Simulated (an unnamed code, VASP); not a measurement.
# BN (Qingsongite): VASP beside the unnamed code, part 3 of 3

Aim: how closely do two programs agree when they are given the same cell, functional and k mesh?

VASP 6.6.1 and the unnamed code.

So far: The structure; the unnamed code: zone-centre phonons, PBEsol; VASP: zone-centre phonons, PBEsol; Side by side.

## Step 5: VASP: zone-centre phonons, PBE

Level of this step: PBE; plane waves and PAW (N, B) (VASP).

Second derivatives magnify differences that forces hide, and they need a tight electronic threshold. The cell compared in this pair holds 11.91 Å³, against 11.74 Å³ for the pair before.

The input, INCAR:

```
SYSTEM = BN
PREC = Accurate
ENCUT = 520
EDIFF = 1E-08
NELM = 100
ISMEAR = 0
SIGMA = 0.03
LREAL = .FALSE.
ALGO = Normal
GGA = PE
NBANDS = 10
LORBIT = 11
LWAVE = .FALSE.
LCHARG = .FALSE.
KPAR = 8
IBRION = 8
LEPSILON = .TRUE.
LPEAD = .TRUE.
ISIF = 2
```

The input, POSCAR:

```
BN
1.0
    0.0000000000      1.8127200291      1.8127200291
    1.8127200291      0.0000000000      1.8127200291
    1.8127200291      1.8127200291      0.0000000000
N B
1 1
Direct
    0.7500000000      0.7500000000      0.7500000000
    0.0000000000      0.0000000000      0.0000000000
```

The input, KPOINTS:

```
Automatic mesh
0
Gamma
14 14 14
0 0 0
```

Potentials, in the order of the species: N and B (PBE family, release 64).

Started as:

```bash
$ mpirun -np 8 vasp_std
```

Numbers of over 12 decimals in the logs are rounded to 6 here.

Log:

```text
[banner, memory and clock lines left out]
running    8 mpi-ranks, on    1 nodes
[...]
[... a notice as in an earlier step ...]

 LDA part: xc-table for (Slater+PW92), standard interpolation
 POSCAR, INCAR and KPOINTS ok, starting setup
[...]
entering main loop
       N       E                     dE             d eps       ncg     rms          rms(c)
DAV:   1     0.100642700820E+02    0.10064E+02   -0.50284E+03  2136   0.793E+02
DAV:   2    -0.179126234406E+02   -0.27977E+02   -0.27054E+02  2528   0.171E+02
DAV:   3    -0.184021390984E+02   -0.48952E+00   -0.48872E+00  2444   0.201E+01
DAV:   4    -0.184028125777E+02   -0.67348E-03   -0.67346E-03  2248   0.794E-01
[...]
DAV:  11    -0.174510233832E+02   -0.52586E-05   -0.10543E-05  2410   0.275E-02    0.105E-02
DAV:  12    -0.174510233442E+02    0.38990E-07   -0.19938E-06  2328   0.101E-02    0.635E-04
DAV:  13    -0.174510233425E+02    0.16805E-08   -0.27915E-08  2290   0.173E-03
   1 F= -.17451023E+02 E0= -.17451023E+02  d E =-.592275E-40
[...]
RMM:  10    -0.230727210110E+00   -0.97446E-08   -0.55626E-08 13537   0.746E-06    0.113E-06
 first order change of Fermi-energy   0.16135E-03
 force on displaced ion       1 direction 1 : -23.829  -0.000  -0.000
 Born effective charge ion    1 direction 1 :  -1.907   0.000   0.000
 Linear response progress:
  Degree of freedom:   2/  2
       N       E                     dE             d eps       ncg     rms          rms(c)
RMM:   1    -0.404856213417E-01   -0.40486E-01   -0.21472E-02 21500   0.138E+00
RMM:   2    -0.355535280412E-01    0.49321E-02   -0.19161E-04 13148   0.295E-01    0.135E-01
RMM:   3    -0.356046700247E-01   -0.51142E-04    0.52637E-05 13770   0.701E-02    0.767E-02
RMM:   4    -0.358755685776E-01   -0.27090E-03   -0.11354E-05 13805   0.829E-02    0.764E-03
[...]
RMM:   9    -0.358571315210E-01    0.42846E-07    0.37151E-07 14895   0.145E-05    0.258E-06
RMM:  10    -0.358571296138E-01    0.19071E-08    0.38581E-07 12874   0.558E-06    0.472E-07
RMM:  11    -0.358571314682E-01   -0.18544E-08    0.36221E-07  9577   0.327E-06    0.841E-08
 first order change of Fermi-energy  -0.37364E-05
 force on displaced ion       2 direction 1 : -23.831   0.000   0.000
 Born effective charge ion    2 direction 1 :   1.906   0.000   0.000
 Born effective charges drift removed
 Linear response finished
```

Parts of OUTCAR (step 5):

```text
  Total        0.0003944      0.0003944      0.0003944      0.0000000      0.0000000      0.0000000
  in kB        0.0530384      0.0530384      0.0530384      0.0000000      0.0000000      0.0000000
  external PRESSURE =       0.0530384 kB  Pullay stress =       0.0000000 kB

 POSITION                                       TOTAL-FORCE (eV/Angst)
 -----------------------------------------------------------------------------------
      2.71908      2.71908      2.71908         0.000000      0.000000      0.000000
      0.00000      0.00000      0.00000        -0.000000     -0.000000     -0.000000
 -----------------------------------------------------------------------------------
    total drift:                               -0.000000     -0.000000     -0.000000

 MACROSCOPIC STATIC DIELECTRIC TENSOR (including local field effects in DFT)
 ------------------------------------------------------
           4.601502     0.000000    -0.000000
           0.000000     4.601502    -0.000000
           0.000000     0.000000     4.601502
 ------------------------------------------------------

 MACROSCOPIC STATIC DIELECTRIC TENSOR IONIC CONTRIBUTION
 ------------------------------------------------------
           2.317264    -0.000000     0.000000
          -0.000000     2.317264    -0.000000
           0.000000    -0.000000     2.317264
 ------------------------------------------------------

[... 1 part as in an earlier step ...]

[... 1 further part left out ...]
```

## Step 6: unnamed code: zone-centre phonons, PBE

The same cell, functional and mesh now go to the unnamed code, which takes its cutoff from its data sets.

The input, input.yaml:

```yaml
crystal:
  lattice:
    - [0.0, 1.8127200291, 1.8127200291]
    - [1.8127200291, 0.0, 1.8127200291]
    - [1.8127200291, 1.8127200291, 0.0]
  atoms:
    - { symbol: "N", position: [0.75, 0.75, 0.75] }
    - { symbol: B, position: [0.0, 0.0, 0.0] }
hamiltonian:
  xc: pbe
  pseudopotentials: { kind: paw }
kpoints:
  mp_grid: { grid: [14, 14, 14] }
scf:
  occupations: { method: fixed }
phonons:
  method: dfpt
  qpoints: [[0, 0, 0]]
  dielectric: true
  rigid_motions: translations
```

Started as:

```bash
$ dft run input.yaml --threads 4 --pin off --max-ram 9216MiB --backend cpu --events-out ev --progress --plain --runs-dir out
```

Log:

```text
[...]
Crystal: 2 atoms, lattice volume = 11.913 Å³
Basis set: ecut = 420 eV, 259 PW (Γ), exchange–correlation on 36×36×36 points (8 copies of the dense FFT grid, shifted against one another)
Bands: 8, of which v1, the nominal top of the filled ones, is band 4 counted from 1 (3 counted from 0)
Symmetry: 24 space group operations
k-points: 428 of 2744 (irreducible under 4 space group operations, time reversal used)
[...]
ω (cm⁻¹)  modes    IR ((D/Å)²/amu)
[...]
optical modes at Γ + LO–TO along q̂ = [0.0000, 1.0000, 0.0000]:
      ω (cm⁻¹)  modes    IR ((D/Å)²/amu)
       1025.75      2            27.7209
       1260.88      1            13.8604
  optical modes at Γ + LO–TO along q̂ = [0.0000, 0.0000, 1.0000]:
      ω (cm⁻¹)  modes    IR ((D/Å)²/amu)
       1025.75      2            27.7209
       1260.88      1            13.8604
--- Phonons (arbitrary-q DFPT): 1 explicit q-point ---
[...]
[key lines of the parts left out:]
SCF converged after 6 iterations
Free energy (F): -542.275852 eV
Fermi energy:    11.040888 eV
```

Elapsed: 8.7 s, on 4 threads of Arm Neoverse N1, shared host; peak memory 0.4 GiB; 31 s of CPU time.

## Step 7: Side by side

Compared:

| quantity | unnamed code | VASP | difference |
| --- | --- | --- | --- |
| ε∞ xx | 4.62 | 4.60 | +0.30 % |
| ε∞ yy | 4.62 | 4.60 | +0.30 % |
| ε∞ zz | 4.62 | 4.60 | +0.30 % |
| Born charge of N1 (mean of the diagonal) (e) | -1.91 | -1.91 | -0.01 |
| Born charge of B2 (mean of the diagonal) (e) | 1.91 | 1.91 | +0.01 |
| mode 4 to 6 (cm⁻¹) | 1025.8 | 1030.7 | -0.48 % |

## Step 8: What came out

| Property | Result |
| --- | --- |
| difference in mode 4 to 6 (zone-centre phonons, PBEsol) | -0.59 % |
| difference in mode 4 to 6 (zone-centre phonons, PBE) | -0.48 % |

What this shows: The difference in mode 4 to 6 is -0.59 % (zone-centre phonons, PBEsol), within the 3 % picked in this series as the mark of a large difference. Differences of this kind measure data sets and numerical settings, not the functional's error against experiment.

[Lines on the potential files, build, host, timing and source positions are cut from VASP's logs without a mark.]

[Logs are printed without paths, hosts, clocks, repeated set-up lines and the standing remarks that a program may print on its own settings, such as how far it seeks lower states.]

[Hosts, paths, dates, database ids (printed as entryN), source tags and the programs' standing remarks are cut or masked in the printed files.]
